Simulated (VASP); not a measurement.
KBaLiZnF6: single point with PBEsol

KBaLiZnF6:

```
K Ba Li Zn F
1.0
     0.00000    4.01503    4.01503
     4.01503    0.00000    4.01503
     4.01503    4.01503    0.00000
K Ba Li Zn F
1 1 1 1 6
Direct
  0.00000 0.00000 0.00000
  0.50000 0.50000 0.50000
  0.75000 0.75000 0.75000
  0.25000 0.25000 0.25000
  0.50081 0.99919 0.99919
  0.99919 0.50081 0.99919
  0.99919 0.99919 0.50081
  0.50081 0.99919 0.50081
  0.50081 0.50081 0.99919
  0.99919 0.50081 0.50081
```

```json
{"Program": "VASP 6.6.1", "Task": "single point", "Functional": "PBEsol", "Potentials or basis": "VASP PAW PBE potentials, release 64 (K_sv, Ba_sv, Li_sv, Zn, F)", "Cutoff": "520 eV", "k mesh": "6 × 6 × 6", "Occupations": "gaussian, width 0.02 eV", "Spin": "no spin polarisation", "Dipole correction": "no", "Further INCAR settings": "ALGO = Normal; EDIFF = 1e-06; NBANDS = 49"}
```

- Largest force: 0.056 eV/Å
- Band gap on the k mesh: 5.65 eV

Forces in eV/Å, atoms in the order of the input:
```
K    0.000  0.000  0.000
Ba   0.000  0.000  0.000
Li   0.000  0.000  0.000
Zn   0.000  0.000  0.000
F   -0.056  0.000  0.000
F    0.000 -0.056  0.000
F    0.000  0.000 -0.056
F    0.000  0.056  0.000
F    0.000  0.000  0.056
F    0.056  0.000  0.000
```

Levels at points of the mesh, in eV from the valence-band top:
| k point | band 34 | band 35 | band 36 | band 37 | band 38 | band 39 | band 40 | band 41 | band 42 | band 43 |
| --- | --- | --- | --- | --- | --- | --- | --- | --- | --- | --- |
| (0.00, 0.00, 0.00) | -1.01 | -1.01 | -1.01 | 0.00 | 0.00 | 5.65 | 6.93 | 6.93 | 7.36 | 7.36 |
| (0.50, 0.00, 0.00) | -1.24 | -1.24 | -1.22 | -0.24 | -0.24 | 6.88 | 7.79 | 7.79 | 8.54 | 9.05 |
| (0.50, 0.50, 0.00) | -1.23 | -1.23 | -1.04 | -0.68 | 0.00 | 7.40 | 7.77 | 8.14 | 8.86 | 9.57 |

Wall time 2.1 min on 1 thread of Intel(R) Xeon(R) Platinum 8259CL CPU @ 2.50GHz (Skylake/Cascade Lake) (shared host), peak memory 0.32 GiB.

Caveat: the PAW data sets were made with another functional, which shifts forces and pressure a little; spin-orbit coupling is left out, which moves the levels of the heavy elements. A k mesh can miss the band edges.
